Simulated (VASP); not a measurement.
# ZnFe (P4/mmm) in VASP: single point with PBEsol

Aim: the single point of ZnFe with PBEsol.

Program: VASP 6.6.1. These are calculated values, not measurements. Logs are shortened: lines on timing, memory, paths and dates and some standing lists are left out, and cuts for length are marked.

### 1 The crystal as given

Symmetry: P4/mmm, No. 123, tetragonal system. The conventional cell has a = 2.542 Å, b = 2.542 Å, c = 3.870 Å, α = 90.00°, β = 90.00°, γ = 90.00°. Around Zn (site symmetry 4/mmm) lie 4 Zn at 2.54 Å and 8 Fe at 2.64 Å. Around Fe (site symmetry 4/mmm) lie 4 Fe at 2.54 Å and 8 Zn at 2.64 Å.

The cell comes from a database or a generator and needn't be the stable form of this composition.

### 2 Single point, PBEsol, collinear spin, typed start

INCAR reads:

```
SYSTEM = ZnFe
PREC     = Accurate       ! precision mode
ENCUT    = 520            ! plane-wave cutoff, eV
EDIFF    = 1E-6           ! SCF threshold, eV
ISMEAR   = 0              ! smearing method
SIGMA    = 0.1            ! smearing width, eV
LREAL    = .FALSE.        ! projectors in reciprocal space
LASPH    = .TRUE.         ! aspherical terms in the spheres
NELM     = 150            ! most SCF steps
ALGO     = Normal         ! electronic algorithm
ISIF     = 2              ! what is computed and relaxed
LWAVE    = .FALSE.        ! write WAVECAR
LCHARG   = .FALSE.        ! write CHGCAR
ISPIN    = 2              ! spin polarisation
MAGMOM   = 0 4            ! initial moments
LORBIT   = 11             ! projections on sites
LMAXMIX  = 4              ! l up to which the mixer works
GGA      = PS             ! functional
NBANDS   = 21             ! bands
```

KPOINTS reads:

```
regular mesh
0
G
  8 8 6
  0 0 0
```

POSCAR reads:

```
ZnFe
1.0
    2.5416021500      0.0000000000      0.0000000000
    0.0000000000      2.5416021500      0.0000000000
    0.0000000000      0.0000000000      3.8701513400
Zn Fe
1 1
Direct
    0.5000000000      0.5000000000      0.5000000000
    0.0000000000      0.0000000000      0.0000000000
```

Potentials or basis: VASP PAW PBE potentials, release 64 (Zn, Fe).

Command:

```console
$ cat potpaw_PBE.64/Zn/POTCAR potpaw_PBE.64/Fe/POTCAR > POTCAR
$ mpirun -np 1 vasp_std > vasp.out
```

OUTCAR:

```text
SYSTEM = ZnFe
   PREC = Accurate
   ENCUT = 520
   EDIFF = 1E-6
   ISMEAR = 0
   LREAL = .FALSE.
   LASPH = .TRUE.
   NELM = 150
   ISIF = 2
   ISPIN = 2
   LORBIT = 11
   GGA = PS

 ion  position               nearest neighbor table
   1  0.500  0.500  0.500-   2 2.64   2 2.64   2 2.64   2 2.64   2 2.64   2 2.64   2 2.64   2 2.64

   2  0.000  0.000  0.000-   1 2.64   1 2.64   1 2.64   1 2.64   1 2.64   1 2.64   1 2.64   1 2.64

  LATTYP: Found a simple tetragonal cell.
 ALAT       =     2.5416021500
 C/A-ratio  =     1.5227211466

  Lattice vectors:

 A1 = (   2.5416021500,   0.0000000000,   0.0000000000)
 A2 = (   0.0000000000,   2.5416021500,   0.0000000000)
 A3 = (   0.0000000000,   0.0000000000,   3.8701513400)

Analysis of symmetry for initial positions (statically):
=====================================================================
 Subroutine PRICEL returns:
 Original cell was already a primitive cell.

 Routine SETGRP: Setting up the symmetry group for a
 simple tetragonal supercell.

 Subroutine GETGRP returns: Found 16 space group operations
 (whereof 16 operations were pure point group operations)
 out of a pool of 16 trial point group operations.

The static configuration has the point symmetry D_4h.

Analysis of symmetry for dynamics (positions and initial velocities):
=====================================================================
 Subroutine PRICEL returns:
 Original cell was already a primitive cell.

 Routine SETGRP: Setting up the symmetry group for a
 simple tetragonal supercell.

 Subroutine GETGRP returns: Found 16 space group operations
 (whereof 16 operations were pure point group operations)
 out of a pool of 16 trial point group operations.

The dynamic configuration has the point symmetry D_4h.

Analysis of structural, dynamic, and magnetic symmetry:
=====================================================================
 Subroutine PRICEL returns:
 Original cell was already a primitive cell.

 Routine SETGRP: Setting up the symmetry group for a
 simple tetragonal supercell.

 Subroutine GETGRP returns: Found 16 space group operations
 (whereof 16 operations were pure point group operations)
 out of a pool of 16 trial point group operations.

The overall configuration has the point symmetry D_4h.

 Subroutine INISYM returns: Found 16 space group operations
 (whereof 16 operations are pure point group operations),
 and found     1 'primitive' translations

----------------------------------------------------------------------------------------

                                     Primitive cell

  volume of cell :      25.0002

  direct lattice vectors                    reciprocal lattice vectors
     2.541602150  0.000000000  0.000000000     0.393452610  0.000000000  0.000000000
     0.000000000  2.541602150  0.000000000     0.000000000  0.393452610  0.000000000
     0.000000000  0.000000000  3.870151340     0.000000000  0.000000000  0.258387828

  length of vectors
     2.541602150  2.541602150  3.870151340     0.393452610  0.393452610  0.258387828

  position of ions in fractional coordinates (direct lattice)
     0.500000000  0.500000000  0.500000000
     0.000000000  0.000000000  0.000000000

  ion indices of the primitive-cell ions
   primitive index   ion index
                 1           1
                 2           2

----------------------------------------------------------------------------------------

 KPOINTS: regular mesh

Automatic generation of k-mesh.
 Grid dimensions read from file:
 generate k-points for:    8    8    6

 Generating k-lattice:

  Cartesian coordinates                     Fractional coordinates (reciprocal lattice)
     0.049181576  0.000000000  0.000000000     0.125000000  0.000000000  0.000000000
     0.000000000  0.049181576  0.000000000     0.000000000  0.125000000  0.000000000
     0.000000000  0.000000000  0.043064638     0.000000000  0.000000000  0.166666667

  Length of vectors
     0.049181576  0.049181576  0.043064638

  Shift w.r.t. Gamma in fractional coordinates (k-lattice)
     0.000000000  0.000000000  0.000000000

 Subroutine IBZKPT returns following result:
 ===========================================

 Found     60 irreducible k-points:

 Following reciprocal coordinates:
            Coordinates               Weight
  0.000000  0.000000  0.000000      1.000000
  0.125000  0.000000  0.000000      4.000000
  0.250000  0.000000  0.000000      4.000000
  0.375000  0.000000  0.000000      4.000000
  0.500000  0.000000  0.000000      2.000000
  0.125000  0.125000  0.000000      4.000000
[... 16 lines left out ...]
  0.375000  0.125000  0.166667     16.000000
  0.500000  0.125000  0.166667      8.000000
 [... further k-points ...]
   k-points           NKPTS =     60   k-points in BZ     NKDIM =     60   number of bands    NBANDS=     21
   number of dos      NEDOS =    301   number of ions     NIONS =      2
   total plane-waves  NPLWV =  12000
   dimension x,y,z NGX =    20 NGY =   20 NGZ =   30
   dimension x,y,z NGXF=    40 NGYF=   40 NGZF=   60
   ions per type =               1   1
   NGX,Y,Z   is equivalent  to a cutoff of  13.08, 13.08, 12.89 a.u.
   NGXF,Y,Z  is equivalent  to a cutoff of  26.16, 26.16, 25.77 a.u.
 SYSTEM =  ZnFe
   PREC   = accura    normal or accurate (medium, high low for compatibility)
   ISTART =      0    job   : 0-new  1-cont  2-samecut
   ICHARG =      2    charge: 1-file 2-atom 10-const
   ISPIN  =      2    spin polarized calculation?
   LNONCOLLINEAR =      F non collinear calculations
   LSORBIT =      F    spin-orbit coupling
   LASPH  =      T    aspherical Exc in radial PAW
   ENCUT  =  520.0 eV  38.22 Ry    6.18 a.u.   4.73  4.73  7.20*2*pi/ulx,y,z
   NELM   =    150;   NELMIN=  2; NELMDL= -5     # of ELM steps
   EDIFF  = 0.1E-05   stopping-criterion for ELM
   LREAL  =      F    real-space projection
   EDIFFG = 0.1E-04   stopping-criterion for IOM
   NSW    =      0    number of steps for IOM
   IBRION =     -1    ionic relax: 0-MD 1-quasi-New 2-CG
   NFREE  =      0    steps in history (QN), initial steepest desc. (CG)
   ISIF   =      2    stress and relaxation
   ISYM   =      2    0-nonsym 1-usesym 2-fastsym
   POTIM  = 0.5000    time-step for ionic-motion
   TEBEG  =    0.0;   TEEND  =   0.0 temperature during run
   PSTRESS=    0.0 pullay stress
   NELECT =      20.0000    total number of electrons
   NUPDOWN=      -1.0000    fix difference up-down
   EMIN   =  10.00;   EMAX   =-10.00  energy-range for DOS
   EFERMI =   0.00;   METHOD = LEGACY
   ISMEAR =     0;   SIGMA  =   0.10  broadening in eV -4-tet -1-fermi 0-gaus
   EFERMI_NEDOS =   21; number of points for ismear=-14 and -15
   IALGO  =     38    algorithm
   IMIX   =      4    mixing-type and parameters
     AMIX     =   0.40;   BMIX     =  1.00
     AMIX_MAG =   1.60;   BMIX_MAG =  1.00
  volume/ion in A,a.u.               =      12.50        84.35
  Fermi-wavevector in a.u.,A,eV,Ry     =   1.519744  2.871900 31.424317  2.309622
  Thomas-Fermi vector in A             =   2.628689
   LORBIT       =     11    0 simple, 1 ext, 2 COOP (PROOUT), +10 PAW based schemes
   GGA     = PS    functional components
   LHFCALC =     F    Hartree Fock is set to
   AEXX    =    0.0000 exact exchange contribution
   IVDW    =     0    specifies the selected vdW correction
   LEPSILON=     F    determine dielectric tensor
   LRPA    =     F    only Hartree local field effects (RPA)
 spin polarized calculation
 Gauss-broadening in eV      SIGMA  =   0.10
  energy-cutoff  :      520.00
  volume of cell :       25.00
 maximum number of plane-waves:       686
 NGX is ok and might be reduce to    20
   NGX =  9   NGY =  9   NGZ = 15

 number of electron      19.9999986 magnetization       2.2402214

 Free energy of the ion-electron system (eV)
  ---------------------------------------------------
  ext. energy  EPLUGINS =         0.00000000
  ---------------------------------------------------
  free energy    TOTEN  =       -10.50449719 eV

  energy without entropy =      -10.49912261  energy(sigma->0) =      -10.50180990

 E-fermi :   4.4415     XC(G=0): -12.7488

 val. band max:        4.4325385423   @ k =   0.2500   0.0000   0.5000
 cond. band min:       4.4724635017   @ k =   0.5000   0.1250   0.5000
 fundamental gap:      0.0399249594
 Fermi energy:         4.4414866195

 spin component 1

 k-point     1 :       0.0000    0.0000    0.0000
  band No.  band energies     occupation
      1      -5.6357      1.00000
      2      -3.5875      1.00000
      3      -3.3727      1.00000
      4      -2.4729      1.00000
      5      -2.4729      1.00000
      6      -2.2171      1.00000
[... 13 lines left out ...]
     20      28.3651      0.00000
     21      28.3651      0.00000
[... 529 lines left out ...]
 k-point    24 :       0.5000    0.1250    0.1667
  band No.  band energies     occupation
      1      -3.2601      1.00000
      2      -3.1944      1.00000
      3      -2.8552      1.00000
      4      -2.6737      1.00000
      5      -2.5058      1.00000
      6       0.3944      1.00000
[... 13 lines left out ...]
     20      27.5711      0.00000
     21      30.8405      0.00000

 [... further k-points ...]

 spin component 2

 k-point     1 :       0.0000    0.0000    0.0000
  band No.  band energies     occupation
      1      -5.5867      1.00000
      2      -3.6046      1.00000
      3      -3.3513      1.00000
      4      -2.4455      1.00000
      5      -2.4455      1.00000
      6      -2.2073      1.00000
[... 13 lines left out ...]
     20      28.7432      0.00000
     21      28.7432      0.00000
[... 529 lines left out ...]
 k-point    24 :       0.5000    0.1250    0.1667
  band No.  band energies     occupation
      1      -3.2337      1.00000
      2      -3.2139      1.00000
      3      -2.8444      1.00000
      4      -2.6648      1.00000
      5      -2.4849      1.00000
      6       0.8182      1.00000
[... 13 lines left out ...]
     20      28.0619      0.00000
     21      30.8334      0.00000

 [... further k-points ...]

------------------------ aborting loop because EDIFF is reached ----------------------------------------

  FORCE on cell =-STRESS in cart. coord.  units (eV):
  Direction    XX          YY          ZZ          XY          YZ          ZX
  --------------------------------------------------------------------------------------
  -------------------------------------------------------------------------------------
  Total       -0.7933539     -0.7933539     -1.0143578      0.0000000     -0.0000000      0.0000000
  in kB      -50.8433839    -50.8433839    -65.0067853      0.0000000     -0.0000000      0.0000000
  external PRESSURE =     -55.5645177 kB  Pullay stress =       0.0000000 kB

 VOLUME and BASIS-vectors are now :
 -----------------------------------------------------------------------------
  energy-cutoff  :      520.00
  volume of cell :       25.00
      direct lattice vectors                 reciprocal lattice vectors
     2.541602150  0.000000000  0.000000000     0.393452610  0.000000000  0.000000000
     0.000000000  2.541602150  0.000000000     0.000000000  0.393452610  0.000000000
     0.000000000  0.000000000  3.870151340     0.000000000  0.000000000  0.258387828

 POSITION                                       TOTAL-FORCE (eV/Angst)
 -----------------------------------------------------------------------------------
      1.27080      1.27080      1.93508         0.000000      0.000000      0.000000
      0.00000      0.00000      0.00000         0.000000      0.000000      0.000000
 -----------------------------------------------------------------------------------
    total drift:                               -0.000000      0.000000      0.000000

  FREE ENERGIE OF THE ION-ELECTRON SYSTEM (eV)
  ---------------------------------------------------
  free  energy   TOTEN  =       -10.5044971909 eV

  energy  without entropy=      -10.4991226054  energy(sigma->0) =      -10.50180990

 total charge

# of ion       s       p       d       tot
------------------------------------------
    1        0.626   0.594   9.730  10.950
    2        0.417   0.446   6.244   7.108
--------------------------------------------------
tot          1.043   1.040  15.974  18.058

 magnetization (x)

# of ion       s       p       d       tot
------------------------------------------
    1       -0.019  -0.062   0.017  -0.065
    2        0.010  -0.003   2.308   2.315
--------------------------------------------------
tot         -0.009  -0.065   2.325   2.250
```

Run time: 35 s. Hardware: 1 thread of Intel Xeon Platinum 8488C (Sapphire Rapids), shared host; peak memory 0.18 GiB.

Results:

- Free energy: -10.5045 eV
- Pressure: -5.6 GPa
- Band gap on the k mesh: none (metal or under the smearing width)
- Net moment: 2.24 μB per cell
- Site moments: Zn -0.07; Fe +2.31 μB
- Valence electrons inside the program's atomic spheres: Zn 10.95; Fe 7.11

Caveat: the PAW data sets were made with another functional, which shifts forces and pressure a little.
